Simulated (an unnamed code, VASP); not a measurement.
## GaP (F-43m): VASP beside the unnamed code

One calculation is typed for both programs; each brings its own data sets. How far apart do they land? The cell is taken from a series of runs on this material, whose earlier steps may have relaxed, scaled, displaced or heated it; both programs get it as it stands.

Method: plane waves, with VASP 6.6.1 beside it; HSE06 form with 25 % exact exchange, in the unnamed code.

## Step 1: Set-up

Symmetry: F-43m, No. 216, cubic system. The conventional cell has a = 5.439 Å, b = 5.439 Å, c = 5.439 Å, α = 90.00°, β = 90.00°, γ = 90.00°. Nearest to Ga lie 4 P at 2.36 Å. Nearest to P lie 4 Ga at 2.36 Å. Farther neighbours are not listed.

As a file:

```xyz
2
Lattice="0.0000 2.7194 2.7194 2.7194 0.0000 2.7194 2.7194 2.7194 0.0000" Properties=species:S:1:pos:R:3 pbc="T T T"
Ga    0.0000    0.0000    0.0000
P     4.0792    4.0792    4.0792
```

## Step 2: VASP: single point, HSE06 form with 25 % exact exchange

With cell and atoms fixed, the geometry can't cause a difference; cores, projectors, grids and the points listed under the comparison can.

Lines of VASP's logs that name or quote its potential files are left out.

The run reads the wave functions of an earlier VASP run, which isn't shown here.

Input file INCAR:

```
SYSTEM = GaP
PREC = Accurate
ENCUT = 400
EDIFF = 1E-06
NELM = 100
ISMEAR = 0
SIGMA = 0.01
LREAL = .FALSE.
ALGO = Normal
LHFCALC = .TRUE.
AEXX = 0.25
GGA = PE
HFSCREEN = 0.208
LASPH = .TRUE.
NBANDS = 15
PRECFOCK = Fast
LORBIT = 11
LWAVE = .FALSE.
LCHARG = .FALSE.
KPAR = 8
ISIF = 2
```

Input file POSCAR:

```
GaP
1.0
    0.0000000000      2.7194432615      2.7194432615
    2.7194432615      0.0000000000      2.7194432615
    2.7194432615      2.7194432615      0.0000000000
Ga P
1 1
Direct
    0.0000000000      0.0000000000      0.0000000000
    0.7500000000      0.7500000000      0.7500000000
```

Input file KPOINTS:

```
Automatic mesh
0
Gamma
6 6 6
0 0 0
```

The projector-augmented-wave data sets are Ga_d and P (PBE family, release 64).

Command:

```
$ mpirun -np 8 vasp_std
```

Numbers of over 12 decimals in the logs are rounded to 6 here.

What it wrote:

```text
[banner, memory and clock lines left out]
running    8 mpi-ranks, on    1 nodes
 distrk:  each k-point on    1 cores,    8 groups
 distr:  one band on    1 cores,    1 groups

 POSCAR found type information on POSCAR GaP
 POSCAR found :  2 types and       2 ions
|                                                                             |
|           W    W    AA    RRRRR   N    N  II  N    N   GGGG   !!!           |
|           W    W   A  A   R    R  NN   N  II  NN   N  G    G  !!!           |
|           W    W  A    A  R    R  N N  N  II  N N  N  G       !!!           |
|           W WW W  AAAAAA  RRRRR   N  N N  II  N  N N  G  GGG   !            |
|           WW  WW  A    A  R   R   N   NN  II  N   NN  G    G                |
|           W    W  A    A  R    R  N    N  II  N    N   GGGG   !!!           |
|                                                                             |
|     For optimal performance we recommend to set                             |
|       NCORE = 2 up to number-of-cores-per-socket                            |
|     NCORE specifies how many cores store one orbital (NPAR=cpu/NCORE).      |
|     This setting can greatly improve the performance of VASP for DFT.       |
|     The default, NCORE=1 might be grossly inefficient on modern             |
|     multi-core architectures or massively parallel machines. Do your        |
|     Unfortunately you need to use the default for GW and RPA                |
|     calculations (for HF NCORE is supported but not extensively tested      |
|     yet).                                                                   |
|                                                                             |

 LDA part: xc-table for (Slater+PW92), standard interpolation
 found WAVECAR, reading the header
 POSCAR, INCAR and KPOINTS ok, starting setup
 FFT: planning ... GRIDC
 FFT: planning ... GRID_SOFT
 FFT: planning ... GRID
 reading WAVECAR
 the WAVECAR file was read successfully
 initial charge from wavefunction
 entering main loop
       N       E                     dE             d eps       ncg     rms          rms(c)
DAV:   1    -0.107825349383E+02   -0.10783E+02   -0.51782E-01   655   0.167E+01    0.124E+00
DAV:   2    -0.107772328074E+02    0.53021E-02   -0.55111E-02   733   0.385E+00    0.107E+00
DAV:   3    -0.107757292760E+02    0.15035E-02   -0.57888E-03   634   0.140E+00    0.624E-01
DAV:   4    -0.107754703800E+02    0.25890E-03   -0.94805E-04   646   0.332E-01    0.335E-01
DAV:   5    -0.107753888678E+02    0.81512E-04   -0.10473E-04   599   0.828E-02    0.190E-01
DAV:   6    -0.107753666783E+02    0.22190E-04   -0.20023E-05   585   0.380E-02    0.107E-01
DAV:   7    -0.107753575947E+02    0.90836E-05   -0.32371E-06   585   0.167E-02    0.590E-02
DAV:   8    -0.107753541488E+02    0.34459E-05   -0.86774E-07   394   0.805E-03    0.329E-02
DAV:   9    -0.107753528115E+02    0.13372E-05   -0.45934E-07   282   0.540E-03    0.172E-02
DAV:  10    -0.107753522683E+02    0.54322E-06   -0.17324E-07   282   0.335E-03
   1 F= -.10775352E+02 E0= -.10775352E+02  d E =-.950593E-36
```

Parts of OUTCAR (step 2):

```text
ion  position               nearest neighbor table
   1  0.000  0.000  0.000-   2 2.36   2 2.36   2 2.36   2 2.36
   2  0.750  0.750  0.750-   1 2.36   1 2.36   1 2.36   1 2.36

  LATTYP: Found a face centered cubic cell.
 ALAT       =     5.4388865230

 Subroutine GETGRP returns: Found 24 space group operations
 (whereof 24 operations were pure point group operations)

The static configuration has the point symmetry T_d .

 Found     16 irreducible k-points:

   k-points           NKPTS =     16   k-points in BZ     NKDIM =    216   number of bands    NBANDS=     15

   dimension x,y,z NGX =    28 NGY =   28 NGZ =   28
   dimension x,y,z NGXF=    56 NGYF=   56 NGZF=   56

   ENCUT  =  400.0 eV  29.40 Ry    5.42 a.u.   6.27  6.27  6.27*2*pi/ulx,y,z

   NELECT =      18.0000    total number of electrons

 k-points in reciprocal lattice and weights: Automatic mesh
   0.00000000  0.00000000  0.00000000       0.005
   0.16666667  0.00000000  0.00000000       0.037
   0.33333333  0.00000000  0.00000000       0.037
   0.50000000  0.00000000  0.00000000       0.019
   0.16666667  0.16666667  0.00000000       0.028
   0.33333333  0.16666667  0.00000000       0.111
   0.50000000  0.16666667  0.00000000       0.111
  -0.33333333  0.16666667  0.00000000       0.111
  -0.16666667  0.16666667  0.00000000       0.056
[...]
-0.33333333  0.33333333  0.16666667       0.111
  -0.33333333  0.50000000  0.16666667       0.056

  exchange ACFDT corr.  =         0.00000000  see jH, gK, PRB 81, 115126

 average (electrostatic) potential at core
       1 -58.3036       2 -79.8122

 E-fermi :   4.3660

 k-point     1 :       0.0000    0.0000    0.0000
  band No.  band energies     occupation
    ...
      5     -12.6770      2.00000
      6      -9.5512      2.00000
      7       4.2803      2.00000
      8       4.2803      2.00000
      9       4.2803      2.00000
     10       7.1338      0.00000
     11       9.0515      0.00000
     12       9.0515      0.00000
     13       9.0515      0.00000
     14      14.1701      0.00000
    ...

 k-point     2 :       0.1667    0.0000    0.0000
  band No.  band energies     occupation
    ...
      5     -12.6770      2.00000
      6      -9.1666      2.00000
      7       1.7625      2.00000
      8       3.8834      2.00000
      9       3.8834      2.00000
     10       7.6413      0.00000
     11       9.6440      0.00000
     12       9.6440      0.00000
     13      10.2935      0.00000
     14      14.2877      0.00000
    ...

 k-point     3 :       0.3333    0.0000    0.0000
  band No.  band energies     occupation
    ...
      5     -12.6747      2.00000
      6      -8.1345      2.00000
      7      -1.3981      2.00000
      8       3.2943      2.00000
      9       3.2943      2.00000
     10       7.0562      0.00000
     11      10.0219      0.00000
     12      10.0220      0.00000
     13      13.0170      0.00000
     14      15.0551      0.00000
    ...

  Total        0.2289844      0.2289844      0.2289844      0.0000000      0.0000000     -0.0000000
  in kB        9.1210856      9.1210856      9.1210856      0.0000000      0.0000000     -0.0000000
  external PRESSURE =       9.1210856 kB  Pullay stress =       0.0000000 kB

  energy-cutoff  :      400.00
  volume of cell :       40.22
      direct lattice vectors                 reciprocal lattice vectors
     0.000000000  2.719443261  2.719443261    -0.183861163  0.183861163  0.183861163
     2.719443261  0.000000000  2.719443261     0.183861163 -0.183861163  0.183861163
     2.719443261  2.719443261  0.000000000     0.183861163  0.183861163 -0.183861163

 POSITION                                       TOTAL-FORCE (eV/Angst)
 -----------------------------------------------------------------------------------
      0.00000      0.00000      0.00000         0.000000     -0.000000     -0.000000
      4.07916      4.07916      4.07916        -0.000000      0.000000      0.000000
 -----------------------------------------------------------------------------------
    total drift:                                0.000028      0.000031      0.000014

  FREE ENERGIE OF THE ION-ELECTRON SYSTEM (eV)
  ---------------------------------------------------
  free  energy   TOTEN  =       -10.7753522683 eV

  energy  without entropy=      -10.7753522683  energy(sigma->0) =      -10.77535227

 total charge
# of ion       s       p       d       tot
------------------------------------------
    1        0.825   0.858  10.031  11.714
    2        1.012   1.553   0.000   2.566
--------------------------------------------------
tot          1.838   2.411  10.031  14.280

[... 3 further parts left out ...]
```

The run ends at a pressure of 0.91 GPa.

## Step 3: unnamed code: single point, HSE06 form with 25 % exact exchange

The unnamed code runs on its PAW soft_1 files.

The same cell, functional and mesh now go to the unnamed code.

Input file input.yaml:

```yaml
crystal:
  lattice:
    - [0.0, 2.7194432615, 2.7194432615]
    - [2.7194432615, 0.0, 2.7194432615]
    - [2.7194432615, 2.7194432615, 0.0]
  atoms:
    - { symbol: Ga, position: [0.0, 0.0, 0.0] }
    - { symbol: P, position: [0.75, 0.75, 0.75] }
basis:
  ecutwfc: 420.0
  ecutrho_ratio: 4
  xc_grid: 2
  precision: f64
hamiltonian:
  xc: { preset: hse06, exx: 0.25 }
  pseudopotentials:
    kind: paw
    paw: { folder: soft_1, P: "soft_1/P.paw", Ga: "soft_1/Ga.paw" }
kpoints:
  mp_grid: { grid: [6, 6, 6] }
scf:
  occupations: { method: fixed }
output:
  eigenvalues: true
checkpoint:
  write: "../edges.a25.run"
  compress: false
  write_wavefunctions: true
  write_every: 100000
```

Command:

```
$ dft run input.yaml --threads 32 --pin off --max-ram 84787MiB --backend cuda --events-out ev --progress --plain --runs-dir out --max-vram 78GiB
```

What it wrote:

```text
Engine: dft, aarch64-unknown-linux-gnu
Pseudopotentials: kind: paw
Pseudopotential: Ga, paw, valence charge 13, recommended cutoff 420 eV (normal), soft_1/Ga.paw
Pseudopotential: P, paw, valence charge 5, recommended cutoff 420 eV (normal), soft_1/P.paw
Functional definition: unnamed
  parameter a_1 = 0.25
  parameter omega_1 = 0.207870/angstrom
  exchange = pbe_x + (-a_1)*pbe_x_sr(omega_1) + a_1*exact_x_sr(omega_1)
  correlation = pbe_c
davidson cushion auto → on  (no smearing: the cushion is to keep the highest requested band from converging to the state above it; pin scf.eigensolver.cushion to override)
device memory: the entry about to start is reckoned to put 0.4 GiB on a device that reports 183.5 GiB free (of which the cap on the GPU budget leaves the run 78.0 GiB)
GPU FFT provider: cuFFT
GPU libraries: cuBLAS 13.8.1, cuFFT 12.4.0, cuSOLVER 12.3.2
Crystal: 2 atoms, lattice volume = 40.223 Å³
Basis set: ecut = 420 eV, 749 PW (Γ), exchange–correlation on 54×54×54 points (8 copies of the dense FFT grid, shifted against one another)
Bands: 13, of which v1, the nominal top of the filled ones, is band 9 counted from 1 (8 counted from 0)
Symmetry: 24 space group operations
Space group: F-43m (ITA 216), of the structure as read, at distance tolerance 3.4e-5 Å
k-points: 16 of 216 (time reversal used)
Non-local potential: Ga, projectors of the file, l = 0: 2, l = 1: 2, l = 2: 3, l = 3: 1
Non-local potential: P, projectors of the file, l = 0: 2, l = 1: 2, l = 2: 1
PAW form: soft (Blöchl's): semilocal exchange-correlation on the pseudo side does not see the compensation charge
PAW frozen core: Ga, regenerated for the run's functional, and the local potential with it (the file was generated under x = pbe(κ = 0.804, μ = 0.219515), c = pbe(β = 0.066725))
PAW frozen core: P, regenerated for the run's functional, and the local potential with it (the file was generated under x = pbe(κ = 0.804, μ = 0.219515), c = pbe(β = 0.066725))
PAW one-centre angular grid: Ga, 590 points (default); XC on 64 Gauss nodes
PAW one-centre angular grid: P, 110 points (default); XC on 64 Gauss nodes
Initial density: superposition of atomic densities (chi_scale 0.1, normalization cell, long waves kept (reshape's long-wave potential 0.00 eV rms))
Initial wavefunctions: pseudopotential atomic-orbital guess
GPU buffer pool allocated for 19683 grid points (all kernels)
GPU transforms: local potential and band sums: pruned to the plane-wave sphere, on 25×25×25
Functional: x = pbe(κ = 0.804, μ = 0.219515), c = pbe(β = 0.066725), warm-up for x = pbe(κ = 0.804, μ = 0.219515) + 0.25 (exact − pbe) at short range (hse, ω = 0.207870 Å⁻¹), c = pbe(β = 0.066725); HSE06 as pw.x's `hse` composes it (authors' and Libxc's form: `xc: wpbeh`)
SCF iter   1: F=—  HF=-4539.660530 eV  |Δ(HF+E_count)|=         —  Δρ=4.58e-2  dr2=7.01e-1  Hψ=706
preconditioner: auto → none  [insulator: Δε(μ)=1.947 eV  Ē_g=15.379 eV  n_scr=14 (ndim 8)  ℏωp=24.8 eV  f_vac=0.000]
SCF iter   2: F=—  HF=-4539.539893 eV  |Δ(HF+E_count)|=   1.21e-1  Δρ=2.28e-2  dr2=1.12e-1  Hψ=569
SCF iter   3: F=—  HF=-4539.538196 eV  |Δ(HF+E_count)|=   1.70e-3  Δρ=5.95e-3  dr2=1.35e-2  Hψ=583
iter 4 solved again at ethr=4.79e-6 eV; its pass at ethr=7.47e-5 eV (dr2=8.63e-4 eV) is discarded
SCF iter   4: F=—  HF=-4539.533272 eV  |Δ(HF+E_count)|=   4.92e-3  Δρ=2.44e-3  dr2=8.44e-4  Hψ=1199
SCF iter   5: F=-4539.533074 eV  HF=-4539.533067 eV  |Δ(HF+E_count)|=   2.05e-4  Δρ=4.85e-4  dr2=4.41e-5  Hψ=561
SCF 1 stopped early in 5 iterations: F = -4539.533074 eV  dr2 = 4.41e-5
  greatest PAW one-centre occupation: 0.994 electrons in one spin orbital (limit 2), on the Ga atom at site 0 (counted from 0), in its partial waves of l = 2
device memory: the entry about to start is reckoned to put 1.1 GiB on a device that reports 183.5 GiB free (of which the cap on the GPU budget leaves the run 78.0 GiB)
GPU FFT provider: cuFFT
GPU libraries: cuBLAS 13.8.1, cuFFT 12.4.0, cuSOLVER 12.3.2
Initial density: handed on by an earlier stage of this run
Initial wavefunctions: those handed on with the density
GPU buffer pool allocated for 19683 grid points (all kernels)
GPU transforms: local potential and band sums: pruned to the plane-wave sphere, on 25×25×25
Functional: x = pbe(κ = 0.804, μ = 0.219515) + 0.25 (exact − pbe) at short range (hse, ω = 0.207870 Å⁻¹), c = pbe(β = 0.066725); HSE06 as pw.x's `hse` composes it (authors' and Libxc's form: `xc: wpbeh`)
Exchange kernel: α = 0.2500, screened, ω = 0.2079 Å⁻¹, Wigner–Seitz truncation, v(0) = 1046.4127 eV·Å³, q-mesh 6×6×6, nearest image of the exchange supercell L = 23.08 Å, pair-density grid 15×15×15, without the augmentation charges, whose exchange is taken in its separable form by FFT convolution over the k-point mesh (sized by the pseudopotential files, 24×24×24 at the most), smooth part of the exact exchange by den
Frozen-core exchange: fock
SCF iter   1: F=—  HF=-4540.609490 eV  |Δ(HF+E_count)|=         —  Δρ=1.47e-2  dr2=3.48e-2  Hψ=1186
preconditioner: auto → none  [insulator: Δε(μ)=2.247 eV  Ē_g=18.330 eV  n_scr=14 (ndim 8)  ℏωp=24.8 eV  f_vac=0.007]
SCF iter   2: F=—  HF=-4540.594865 eV  |Δ(HF+E_count)|=   1.46e-2  Δρ=2.26e-3  dr2=2.60e-3  Hψ=898
SCF iter   3: F=—  HF=-4540.601722 eV  |Δ(HF+E_count)|=   6.86e-3  Δρ=2.59e-3  dr2=1.16e-3  Hψ=823
SCF iter   4: F=—  HF=-4540.601530 eV  |Δ(HF+E_count)|=   1.92e-4  Δρ=7.62e-4  dr2=1.08e-4  Hψ=560
SCF iter   5: F=—  HF=-4540.601675 eV  |Δ(HF+E_count)|=   1.45e-4  Δρ=2.38e-4  dr2=1.12e-5  Hψ=580
SCF iter   6: F=-4540.601669 eV  HF=-4540.601669 eV  |Δ(HF+E_count)|=   5.88e-6  Δρ=2.13e-5  dr2=1.41e-6  Hψ=605
SCF 2 stopped early in 6 iterations: F = -4540.601669 eV  dr2 = 1.41e-6
hybrid outer 1: dexx = +7.871e-3 eV, tail = 2.78e-5 eV
GPU FFT provider: cuFFT
GPU libraries: cuBLAS 13.8.1, cuFFT 12.4.0, cuSOLVER 12.3.2
GPU buffer pool allocated for 19683 grid points (all kernels)
GPU transforms: local potential and band sums: pruned to the plane-wave sphere, on 25×25×25
Exchange kernel: α = 0.2500, screened, ω = 0.2079 Å⁻¹, Wigner–Seitz truncation, v(0) = 1046.4127 eV·Å³, q-mesh 6×6×6, nearest image of the exchange supercell L = 23.08 Å, pair-density grid 15×15×15, without the augmentation charges, whose exchange is taken in its separable form by FFT convolution over the k-point mesh (sized by the pseudopotential files, 24×24×24 at the most), smooth part of the exact exchange by den
Frozen-core exchange: fock
SCF iter   1: F=—  HF=-4540.601498 eV  |Δ(HF+E_count)|=         —  Δρ=4.94e-5  dr2=1.52e-6  Hψ=529
preconditioner: auto → none  [insulator: Δε(μ)=2.276 eV  Ē_g=18.134 eV  n_scr=14 (ndim 8)  ℏωp=24.8 eV  f_vac=0.009]
iter 2 solved again at ethr=1.70e-10 eV; its pass at ethr=7.35e-9 eV (dr2=3.05e-8 eV) is discarded
SCF iter   2: F=—  HF=-4540.601498 eV  |Δ(HF+E_count)|=   2.66e-7  Δρ=1.12e-5  dr2=1.30e-7  Hψ=1217
SCF iter   3: F=-4540.601498 eV  HF=-4540.601498 eV  |Δ(HF+E_count)|=   7.12e-7  Δρ=9.07e-6  dr2=4.59e-8  Hψ=849
SCF 3 converged in 3 iterations: F = -4540.601498 eV  dr2 = 4.59e-8
hybrid outer 2: dexx = +7.221e-7 eV, tail = 1.08e-7 eV, Δε = 2.36e-3 eV (about 1.72e-4 eV left of the loop's levels)
hybrid SCF converged: 2 outer / 9 inner (+5 warm-up), last move |dexx| = 7.22e-7 eV, tail = 1.08e-7 eV
Stability not checked: this state was not tested for a lower state beside it, because the functional holds exact exchange (a hybrid, or Hartree-Fock), whose exchange loop this test does not read (fock_operator; see scf.lower_state_search)
Free energy (F): -4540.601498 eV
Frozen-core exchange: fock
Harris-Foulkes:  -4540.601498 eV  (|F-HF|=2.78e-8)
Internal energy: -4540.601498 eV  (E = F + TS)
E sigma→0 (E₀):  -4540.601498 eV
Fermi energy:    6.716785 eV
--- Per-component energies (eV) ---
  E_band       = -94.584512
  E_kinetic    = 180.162340
  E_local      = -1674.388489  (includes V_loc(G=0)·N_el)
  E_nonlocal   = -59.812901
  E_hartree    = 1019.049183
  E_xc         = -110.099108
  E_vxc        = -94.590018  (∫ρ·V_xc dr)
  E_exx        = -56.300637  (= α·E_x^exact, valence–valence)
  E_paw        = -2523.800468  (= ΣΔE_a)
  E_vpaw       = -371.448321  (= ΣTr[D̂ρ^β])
  E_aug_tail   = -0.000227  (compensation charges beyond the density's cutoff)
  E_ewald      = -1315.447792
  E_core_change = 0.036599  (= ΣΔE_core)
  E_smearing   = -0.000000  (= −TS)
  E_closure    = 0.000000  (closes the sum)
  Σ components = -4540.601498   (vs F -4540.601498, Δ=0.00e0)
--- Band table (eV; the first three rows and the last of 16) ---
  k-point 0: bands = [... 5 lower, -7.1130, 6.7168, 6.7168, 6.7168, 9.5739, 11.4861, 11.4861, 11.4861]
  k-point 1: bands = [... 5 lower, -6.7285, 4.1995, 6.3197, 6.3197, 10.0801, 12.0775, 12.0775, 12.7270]
  k-point 2: bands = [... 5 lower, -5.6963, 1.0381, 5.7301, 5.7301, 9.4956, 12.4538, 12.4538, 15.4468]
  k-point 15: bands = [... 5 lower, -3.8049, -0.4625, 3.0117, 3.1598, 10.9411, 11.2719, 15.4164, 15.4290]
```

Wall time 3.1 s (1 × NVIDIA GB200 (shared by up to 2 runs) with 32 threads of Arm Neoverse V2, shared host); peak memory 1 GiB.

## Step 4: Side by side

Known differences besides the potentials themselves: exact exchange at q = 0 is treated differently, which shows on coarse meshes; VASP keeps PBE cores, the unnamed code makes them for the functional; fixed occupations in the unnamed code, narrow Gaussian smearing in VASP; the cutoff is 420 eV in the unnamed code and 400 eV in VASP; VASP takes a coarser grid for exact exchange (PRECFOCK = Fast). Total energies have different zeros and are not compared.

Both answers:

```
              quantity  unnamed  VASP  difference
gap on the k mesh (eV)   2.277  2.279      -0.003
```

A gap on the mesh is an upper bound, since the band edges may lie between its points.

## Step 5: Results

| Property | Result |
| --- | --- |
| difference in gap on the k mesh (single point, HSE06 form with 25 % exact exchange) | -0.0027 eV |

**Reading.** The difference in gap on the k mesh is -0.0027 eV (single point, HSE06 form with 25 % exact exchange), within the 0.08 eV picked in this series as the mark of a large difference. Such differences can come from data sets, numerical settings and the points named under the comparisons, not from the functional's error against experiment.

[Lines on the potential files, build, host, timing and source positions are cut from VASP's logs without a mark.]

[Logs are printed without paths, hosts, clocks, repeated set-up lines and the standing remarks that a program may print on its own settings, such as how far it seeks lower states.]

[Hosts, paths, dates, database ids (printed as entryN), source tags and the programs' standing remarks are cut or masked in the printed files.]

[VASP runs that did not converge can be left out without a line of their own.]
